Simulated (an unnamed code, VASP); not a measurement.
# One calculation of CdAu, two programs

```
CELL_PARAMETERS angstrom
3.31839 0.00000 0.00000
0.00000 3.31839 0.00000
0.00000 0.00000 3.31839
ATOMIC_POSITIONS crystal
Cd 0.50000 0.50000 0.50000
Au 0.00000 0.00000 0.00000
```

Alike in both runs: functional PBEsol; k mesh 12 × 12 × 12; occupations fermi-dirac, width 0.15 eV; no spin polarisation.

The unnamed code relaxed the structure, and its values are those at the end. VASP's run is a single point on that final structure, the one shown.

|  | VASP | unnamed code |
| --- | --- | --- |
| version | VASP 6.6.1 | unnamed code |
| potentials or method | VASP PAW PBE potentials, release 64 (Cd, Au) | scalar-relativistic, plane waves, PAW |
| plane-wave cutoff (eV) | 520 | 420 |
| valence electrons in the cell | 23 | 39 |

```tsv
	VASP	unnamed code	unnamed code less VASP
gap on the k mesh at the Fermi level (eV)	none	none	-
pressure (GPa)	0.5	0.0	-0.50
```

A gap of «none» marks a metal or a gap that the smearing closes. With one functional, cell and mesh, what is left measures potentials, basis and numerics. The two sets of potentials don't hold the same shells in valence.

Caveats: the PAW data sets were made with another functional, which shifts forces and pressure a little (VASP). Spin-orbit coupling is left out, which matters for the levels of Au.

Run times:

|  | unnamed code | VASP |
| --- | --- | --- |
| wall time | 25 s | not given |
| run on | 1 thread | 1 core |
| processor | Arm Neoverse N1 | Intel Xeon 6975P-C (Granite Rapids) |
| launch command | `dft run input.yaml --threads 1 --pin off --max-ram 2560MiB --backend cpu --events-out ev --progress --plain --runs-dir out` | `mpirun -np 1 vasp_std > vasp.out` |

Each run was timed once on a shared host, so it is rough. The unnamed code's time covers its whole relaxation, of 4 steps. The unnamed code was a development build.
